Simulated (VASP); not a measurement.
K2Pd, 3 atoms in the cell. The structure is tetragonal, space group P4/mmm (No. 123). The conventional cell has a = 5.667 Å, b = 5.667 Å, c = 3.665 Å, α = 90.00°, β = 90.00°, γ = 90.00°. Around K (site symmetry mmm) lie 4 Pd at 3.37 Å and 2 K at 3.67 Å. Pd (site symmetry 4/mmm) is surrounded by 8 K at 3.37 Å and 2 Pd at 3.67 Å. The cell comes from a database or a generator and needn't be the stable form of this composition.

| Quantity | Value |
| --- | --- |
| Program | VASP 6.6.1 |
| Task | single point |
| Functional | PBE |
| Potentials or basis | VASP PAW PBE potentials, release 64 (K_sv, Pd) |
| Cutoff | 520 eV |
| k mesh | 4 × 4 × 4 |
| Occupations | gaussian, width 0.1 eV |
| Spin | no spin polarisation |
| Dipole correction | no |
| Further INCAR settings | ALGO = Normal; EDIFF = 1e-07; NBANDS = 21 |

Potentials or basis: VASP PAW PBE potentials, release 64 (K_sv, Pd).

The run is started by

```bash
$ cat potpaw_PBE.64/K_sv/POTCAR potpaw_PBE.64/Pd/POTCAR > POTCAR
$ mpirun -np 1 vasp_std > vasp.out
```

Hardware: 1 thread of Intel(R) Xeon(R) Platinum 8488C (Sapphire Rapids), with other jobs on the host.

**Question.** Estimate the wall time of this run.

**Answer.** Run time: 31 s on 1 thread of Intel(R) Xeon(R) Platinum 8488C (Sapphire Rapids), with other jobs on the host, peak memory 0.22 GiB. Counts: scf iterations 16, k points 18.
